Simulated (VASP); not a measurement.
# Si: single point with r2SCAN

Si, a slab with vacuum:

```xyz
8
Lattice="3.8319 0.0000 0.0000 -1.9160 3.3185 0.0000 0.0000 0.0000 25.3130" Properties=species:S:1:pos:R:3 pbc="T T T"
Si    1.9160    1.1062    7.6156
Si    0.0000    2.2124    8.2751
Si    0.0000    2.2124   10.6918
Si    1.9160    1.1062   11.4736
Si    1.9160    1.1062   13.8394
Si    0.0000    2.2124   14.6211
Si    0.0000    2.2124   17.0378
Si    1.9160    1.1062   17.6974
```

```
Program                : VASP 6.6.1
Task                   : single point
Functional             : r2SCAN
Potentials or basis    : VASP PAW PBE potentials, release 64 (Si)
Cutoff                 : 520 eV
k mesh                 : 9 × 9 × 1
Occupations            : gaussian, width 0.05 eV
Spin                   : no spin polarisation
Dipole correction      : yes
Further INCAR settings : ALGO = Normal; EDIFF = 1e-06; NBANDS = 26
```

| Item | Value |
| --- | --- |
| Largest force | 0.018 eV/Å |
| Band gap on the k mesh | zero (bands 16 and 17 overlap by 0.38 eV) |

Forces on the atoms (eV/Å):
```
Si   0.000  0.000  0.018
Si   0.000  0.000 -0.006
Si   0.000  0.000 -0.006
Si   0.000  0.000  0.017
Si   0.000  0.000 -0.017
Si   0.000  0.000  0.006
Si   0.000  0.000  0.006
Si   0.000  0.000 -0.018
```

Levels at points of the mesh, in eV from the Fermi level:
```
           k point  band 13  band 14  band 15  band 16  band 17  band 18  band 19  band 20
(0.00, 0.00, 0.00)    -0.65    -0.19    -0.14    -0.14     0.83     1.64     2.12     2.54
```

It took 9.8 min on 1 thread of Intel(R) Xeon(R) Platinum 8488C (Sapphire Rapids), with other jobs on the host, peak memory 0.43 GiB.

Caveat: the PAW data sets were made with another functional, which shifts forces and pressure a little.
